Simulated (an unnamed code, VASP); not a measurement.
# Cross-check of FeC2S2N2 between VASP and the unnamed code

One calculation is typed for both programs; each brings its own data sets and cutoff. How far apart do they land? The cell is taken from a series of runs on this material, whose earlier steps may have relaxed, scaled, displaced or heated it; both programs get it as it stands.

Method: plane waves, with VASP 6.6.1 beside it; single point at PBE, in the unnamed code.

## (1) Set-up

The structure is monoclinic, space group C2/m (No. 12). The conventional cell has a = 10.630 Å, b = 3.742 Å, c = 6.168 Å, α = 90.00°, β = 105.04°, γ = 90.00°. Nearest to Fe lie 2 N at 2.06 Å and 4 S at 2.57 Å. Nearest to S lie 1 C at 1.67 Å and 2 Fe at 2.57 Å. Nearest to N lie 1 C at 1.18 Å and 1 Fe at 2.06 Å. Nearest to C lie 1 N at 1.18 Å and 1 S at 1.67 Å. Farther neighbours and most contacts between anions are not listed.

## (2) the unnamed code: single point, PBE

The unnamed code runs on its default PAW (the set named soft_2) files.

With cell and atoms fixed, the geometry can't cause a difference; cores, projectors, grids and the points listed under the comparison can.

Input file input.yaml:

```yaml
crystal:
  lattice:
    - [5.315, -1.871, 0.0]
    - [5.315, 1.871, 0.0]
    - [-1.6003469016, 0.0, 5.9567704165]
  atoms:
    - { symbol: Fe, position: [0.0, 0.0, 0.0], spin: 3.0 }
    - { symbol: S, position: [0.3897, 0.3897, 0.7332] }
    - { symbol: S, position: [0.6103, 0.6103, 0.2668] }
    - { symbol: "N", position: [0.14037, 0.14037, 0.82342] }
    - { symbol: "N", position: [0.85963, 0.85963, 0.17658] }
    - { symbol: C, position: [0.24139, 0.24139, 0.778] }
    - { symbol: C, position: [0.75861, 0.75861, 0.222] }
hamiltonian:
  xc: pbe
  pseudopotentials: { kind: paw }
magnetization:
  spin_polarized: true
kpoints:
  mp_grid: { grid: [9, 9, 6] }
scf:
  occupations: { method: gaussian, width: 0.05 }
  n_extra_bands: 8
output:
  forces: true
  stress: true
  eigenvalues: true
```

Started as:

```bash
dft run input.yaml --threads 4 --pin off --max-ram 9216MiB --backend cpu --events-out ev --progress --plain --runs-dir out
```

Numbers of over 12 decimals in the logs are rounded to 6 here.

What it wrote:

```text
Warning: the band count 31 (scf.n_extra_bands) hosts the net moment |M| = 3.0000 μB (N_el = 46) but caps the reachable moment at 2·n_bands − N_el = 16.0000 μB, below the 32 bands that the automatic rule leaves for it — a moment growing past the seed, or the majority channel's smearing tail, pins there with fewer empty majority states than that count leaves; raise or omit scf.n_extra_bands unless the cap is intended
scf.n_extra_bands = 8 over 23 filled bands (N_el = 46.0): the run solves 31 bands
Engine: dft, x86_64-unknown-linux-gnu
Pseudopotentials: kind: paw
Pseudopotential: Fe, paw, valence charge 16, recommended cutoff 420 eV (normal), Fe.paw
Pseudopotential: S, paw, valence charge 6, recommended cutoff 420 eV (normal), S.paw
Pseudopotential: N, paw, valence charge 5, recommended cutoff 420 eV (normal), N.paw
Pseudopotential: C, paw, valence charge 4, recommended cutoff 420 eV (normal), C.paw
Functional definition: PBE
  parameter kappa = 0.804
  parameter beta = 0.066725
  exchange = pbe_x(kappa = kappa, mu = beta*pi^2/3)
  correlation = pbe_c(beta = beta)
Crystal: 7 atoms, lattice volume = 118.473 Å³
Basis set: ecut = 420 eV, 2311 PW (Γ), exchange–correlation on 80×80×90 points (8 copies of the dense FFT grid, shifted against one another)
Bands: 31, of which v1, the nominal top of the filled ones, is band 23 counted from 1 (22 counted from 0)
Symmetry: 4 space group operations
Space group: C2/m (ITA 12), of the structure as read, at distance tolerance 4.9e-5 Å
Magnetic group: BNS 12.58 (UNI 65), of the structure as read, at distance tolerance 4.9e-5 Å
k-points: 140 of 486
Non-local potential: Fe, projectors of the file, l = 0: 3, l = 1: 2, l = 2: 3, l = 3: 1
Non-local potential: S, projectors of the file, l = 0: 2, l = 1: 2, l = 2: 2
Non-local potential: N, projectors of the file, l = 0: 2, l = 1: 2, l = 2: 1
Non-local potential: C, projectors of the file, l = 0: 2, l = 1: 2, l = 2: 1
PAW form: soft (Blöchl's): semilocal exchange-correlation on the pseudo side does not see the compensation charge
PAW one-centre angular grid: Fe, 590 points (default); XC on 64 Gauss nodes
PAW one-centre angular grid: S, 110 points (default); XC on 64 Gauss nodes
PAW one-centre angular grid: N, 110 points (default); XC on 64 Gauss nodes
PAW one-centre angular grid: C, 110 points (default); XC on 64 Gauss nodes
Initial density: superposition of atomic densities (chi_scale 0.1, normalization cell, long waves kept (reshape's long-wave potential 0.19 eV rms))
Starting moments: Σ|m| = 3 μB on 1 of 7 sites
Initial wavefunctions: pseudopotential atomic-orbital guess
Functional: x = pbe(κ = 0.804, μ = 0.219515), c = pbe(β = 0.066725)
SCF iter   1: F=—  HF=-7554.444443 eV  |F-HF|=—  |Δ(HF+E_count)|=         —  Δρ=6.90e-2 (↑6.62e-2 ↓6.90e-2)  dr2=2.48e1  dr2_m=9.58e-2  M=2.753 μB ∫|m|=2.768 μB  β_m=0.30  ethr=3.10e-3  ⟨swp⟩=7.0  Hψ=42224  notcnv=0
Mixer restart at iter 1: flushing history
preconditioner: auto → Kerker (q_TF=auto, 2.330 Å⁻¹)  [metal: Δε(μ)=0.002 eV  Ē_g=10.334 eV  σ=0.050 eV  W_gap=0.02  n_scr=24 (ndim 8)  ℏωp=21.0 eV  f_vac=0.036  D(μ)=10.54/eV (n_scr^D=132)]
spin=Collinear: Kerker preconditioning applied to the charge; magnetization (m = ρ↑ − ρ↓) channel mixes plain (no charge-response kernel on spin).
SCF iter   2: F=—  HF=-7554.074352 eV  |F-HF|=—  |Δ(HF+E_count)|=   3.70e-1  Δρ=4.15e-2 (↑4.15e-2 ↓3.36e-2)  dr2=4.43e0  dr2_m=7.05e-1  M=3.930 μB ∫|m|=3.934 μB  β_m=0.35  ethr=3.10e-3  ⟨swp⟩=3.2  Hψ=20538  notcnv=0  defer=590
SCF iter   3: F=—  HF=-7553.378469 eV  |F-HF|=—  |Δ(HF+E_count)|=   6.96e-1  Δρ=2.53e-2 (↑2.53e-2 ↓2.23e-2)  dr2=2.02e0  dr2_m=2.86e-1  M=4.000 μB ∫|m|=4.009 μB  β_m=0.55  ethr=3.10e-3  ⟨swp⟩=2.9  Hψ=17384  notcnv=0  defer=619
SCF iter   4: F=—  HF=-7552.779987 eV  |F-HF|=—  |Δ(HF+E_count)|=   5.98e-1  Δρ=6.87e-3 (↑5.55e-3 ↓6.87e-3)  dr2=2.80e-1  dr2_m=2.09e-3  M=4.000 μB ∫|m|=4.041 μB  β_m=0.61  ethr=3.10e-3  ⟨swp⟩=2.3  Hψ=15968  notcnv=0  defer=621
SCF iter   5: F=—  HF=-7552.782629 eV  |F-HF|=—  |Δ(HF+E_count)|=         —  Δρ=4.26e-3 (↑2.75e-3 ↓4.26e-3)  dr2=8.88e-2  dr2_m=2.00e-3  M=4.000 μB ∫|m|=4.049 μB  β_m=0.61  ethr=6.08e-4  ⟨swp⟩=2.6  Hψ=14627  notcnv=0  defer=643
Mixer restart at iter 5: flushing history
SCF iter   6: F=—  HF=-7552.796459 eV  |F-HF|=—  |Δ(HF+E_count)|=   1.38e-2  Δρ=2.55e-3 (↑1.79e-3 ↓2.55e-3)  dr2=4.35e-2  dr2_m=1.52e-3  M=4.000 μB ∫|m|=4.049 μB  β_m=0.81  ethr=1.93e-4  ⟨swp⟩=2.4  Hψ=11580  notcnv=0  defer=643
SCF iter   7: F=—  HF=-7552.807679 eV  |F-HF|=—  |Δ(HF+E_count)|=   1.12e-2  Δρ=2.06e-3 (↑1.92e-3 ↓2.06e-3)  dr2=2.17e-2  dr2_m=1.11e-4  M=4.000 μB ∫|m|=4.051 μB  β_m=0.70  ethr=9.46e-5  ⟨swp⟩=2.0  Hψ=14559  notcnv=0  defer=643
SCF iter   8: F=—  HF=-7552.806931 eV  |F-HF|=—  |Δ(HF+E_count)|=   7.48e-4  Δρ=8.39e-4 (↑5.21e-4 ↓8.39e-4)  dr2=3.24e-3  dr2_m=7.99e-5  M=4.000 μB ∫|m|=4.051 μB  β_m=0.85  ethr=4.71e-5  ⟨swp⟩=2.2  Hψ=15147  notcnv=0  defer=650
SCF iter   9: F=—  HF=-7552.808263 eV  |F-HF|=—  |Δ(HF+E_count)|=   1.33e-3  Δρ=7.19e-4 (↑7.19e-4 ↓6.78e-4)  dr2=1.71e-3  dr2_m=3.43e-5  M=4.000 μB ∫|m|=4.052 μB  β_m=0.75  ethr=7.04e-6  ⟨swp⟩=2.0  Hψ=14965  notcnv=0  defer=654
SCF iter  10: F=—  HF=-7552.808198 eV  |F-HF|=—  |Δ(HF+E_count)|=   6.47e-5  Δρ=3.51e-4 (↑1.63e-4 ↓3.51e-4)  dr2=3.21e-4  dr2_m=2.08e-5  M=4.000 μB ∫|m|=4.052 μB  β_m=0.75  ethr=3.72e-6  ⟨swp⟩=2.0  Hψ=17276  notcnv=0  defer=652
SCF iter  11: F=—  HF=-7552.808270 eV  |F-HF|=—  |Δ(HF+E_count)|=   7.19e-5  Δρ=2.19e-4 (↑7.73e-5 ↓2.19e-4)  dr2=6.37e-5  dr2_m=1.16e-5  M=4.000 μB ∫|m|=4.053 μB  β_m=0.88  ethr=6.98e-7  ⟨swp⟩=2.5  Hψ=13064  notcnv=0  defer=648
SCF iter  12: F=—  HF=-7552.808327 eV  |F-HF|=—  |Δ(HF+E_count)|=   5.68e-5  Δρ=1.52e-4 (↑3.51e-5 ↓1.52e-4)  dr2=1.45e-5  dr2_m=5.77e-6  M=4.000 μB ∫|m|=4.053 μB  β_m=0.94  ethr=1.38e-7  ⟨swp⟩=2.0  Hψ=15141  notcnv=0  defer=651
SCF iter  13: F=—  HF=-7552.808359 eV  |F-HF|=—  |Δ(HF+E_count)|=   3.27e-5  Δρ=8.58e-5 (↑1.88e-5 ↓8.58e-5)  dr2=5.52e-6  dr2_m=1.74e-6  M=4.000 μB ∫|m|=4.053 μB  β_m=0.97  ethr=3.16e-8  ⟨swp⟩=2.0  Hψ=15145  notcnv=0  defer=652
SCF iter  14: F=—  HF=-7552.808370 eV  |F-HF|=—  |Δ(HF+E_count)|=   1.12e-5  Δρ=2.90e-5 (↑1.27e-5 ↓2.90e-5)  dr2=2.38e-6  dr2_m=1.85e-7  M=4.000 μB ∫|m|=4.053 μB  β_m=0.98  ethr=1.20e-8  ⟨swp⟩=2.0  Hψ=15163  notcnv=0  defer=651
SCF iter  15: F=—  HF=-7552.808372 eV  |F-HF|=—  |Δ(HF+E_count)|=   1.52e-6  Δρ=1.45e-5 (↑5.06e-6 ↓1.45e-5)  dr2=5.05e-7  dr2_m=5.01e-8  M=4.000 μB ∫|m|=4.053 μB  β_m=0.99  ethr=5.18e-9  ⟨swp⟩=2.0  Hψ=14967  notcnv=0  defer=651
SCF iter  16: F=—  HF=-7552.808372 eV  |F-HF|=—  |Δ(HF+E_count)|=   3.08e-7  Δρ=3.85e-6 (↑3.36e-6 ↓3.85e-6)  dr2=7.97e-8  dr2_m=1.98e-9  M=4.000 μB ∫|m|=4.053 μB  β_m=1.00  ethr=1.10e-9  ⟨swp⟩=2.0  Hψ=15163  notcnv=0  defer=651
SCF iter  17: F=-7552.808372 eV  HF=-7552.808372 eV  |F-HF|=5.34e-9  |Δ(HF+E_count)|=   2.60e-8  Δρ=1.97e-6 (↑1.97e-6 ↓1.49e-6)  dr2=1.46e-8  dr2_m=7.35e-10  M=4.000 μB ∫|m|=4.053 μB  ethr=1.73e-10  ⟨swp⟩=9.1  Hψ=41464  notcnv=0
SCF 1 converged in 17 iterations: F = -7552.808372 eV  dr2 = 1.46e-8
  greatest PAW one-centre occupation: 1.004 electrons in one spin orbital (limit 2), on the Fe atom at site 0 (counted from 0), in its partial waves of l = 1
SCF converged after 17 iterations
Magnetization: 4.0000 μB (25.0000 up, 21.0000 down)
Absolute magnetization: 4.0537 μB (∫|ρ↑−ρ↓|, with the PAW one-centre terms)
Spin contamination: 0.0355 ħ² per cell (⟨S²⟩ above its minimum at these occupations)
Per-site moments (μB) at R_I (Å): [(3.211468, 0.850993), (0.053164, 0.688749), (0.053164, 0.688749), (0.034840, 0.485934), (0.034840, 0.485934), (0.00192227, 0.485934), (0.00192227, 0.485934)]
Free energy (F): -7552.808372 eV
Harris-Foulkes:  -7552.808372 eV  (|F-HF|=5.34e-9)
Internal energy: -7552.805369 eV  (E = F + TS)
E sigma→0 (E₀):  -7552.806871 eV
Entropy (-TS):   -0.003003 eV (-0.429 meV/atom)
Fermi energy:    4.569350 eV
--- Per-component energies (eV) ---
  E_band       = -552.030680
  E_kinetic    = 983.622022
  E_local      = -5261.502188  (includes V_loc(G=0)·N_el)
  E_nonlocal   = 436.111722
  E_hartree    = 2119.690558
  E_xc         = -517.449601
  E_vxc        = -583.310944  (∫ρ·V_xc dr)
  E_paw        = -3024.427138  (= ΣΔE_a)
  E_vpaw       = -366.338636  (= ΣTr[D̂ρ^β])
  E_aug_tail   = 0.001045  (compensation charges beyond the density's cutoff)
  E_ewald      = -2288.851790
  E_smearing   = -0.003003  (= −TS)
  E_closure    = -0.000000  (closes the sum)
  Σ components = -7552.808372   (vs F -7552.808372, Δ=0.00e0)
--- Forces (eV/Å), atoms counted from 1 ---
  atom   1  Fe    -0.00000000     0.00000000    -0.00000000
  atom   2  S     -0.70226322     0.00000000     0.00168133
  atom   3  S      0.70226322     0.00000000    -0.00168133
  atom   4  N     -0.14397187     0.00000000     0.11642357
  atom   5  N      0.14397187     0.00000000    -0.11642357
  atom   6  C      0.37568596     0.00000000     0.15853691
  atom   7  C     -0.37568596     0.00000000    -0.15853691
  max |Σ_I F_I| component: 2.78e-17 eV/Å
--- Stress (GPa, compression-positive) ---
       -4.169034      -0.000000       1.988963
       -0.000000       0.470017      -0.000000
        1.988965      -0.000000       0.739079
  P = ⅓ Tr σ = -0.9866 GPa (-9.866 kbar)
--- Band table (eV; the first three rows and the last of 280) ---
  k-point 0 ↑: bands = [... 19 lower, 1.8768, 2.0421, 2.1465, 2.2852, 3.9676, 4.0315, 7.1667, 7.5215, ... 4 higher]
  k-point 1 ↑: bands = [... 19 lower, 1.8258, 2.0456, 2.1559, 2.2735, 3.9993, 4.0372, 7.3024, 7.5479, ... 4 higher]
  k-point 2 ↑: bands = [... 19 lower, 1.7470, 2.0600, 2.1675, 2.2736, 4.0392, 4.0482, 7.6029, 7.7173, ... 4 higher]
  k-point 139 ↓: bands = [... 19 lower, 2.8853, 4.3413, 4.4228, 5.0822, 5.9347, 6.3047, 8.0278, 8.3003, ... 4 higher]
```

It took 9.4 s on 4 threads of AMD EPYC 9R45 (Zen 5), shared host; peak memory 1 GiB.

Reading the cycles: dr2 is the Hartree energy of the density residual (eV), the measure of convergence; HF is the Harris–Foulkes estimate of the energy, which meets the free energy F at convergence.

The run ends at a pressure of -0.99 GPa, with forces up to 0.70 eV/Å.

(Part 1 of 2 ends here.)

[Lines on the potential files, build, host, timing and source positions are cut from VASP's logs without a mark.]

[Logs are printed without paths, hosts, clocks, repeated set-up lines and the standing remarks that a program may print on its own settings, such as how far it seeks lower states.]

[Hosts, paths, dates, database ids (printed as entryN), source tags and the programs' standing remarks are cut or masked in the printed files.]
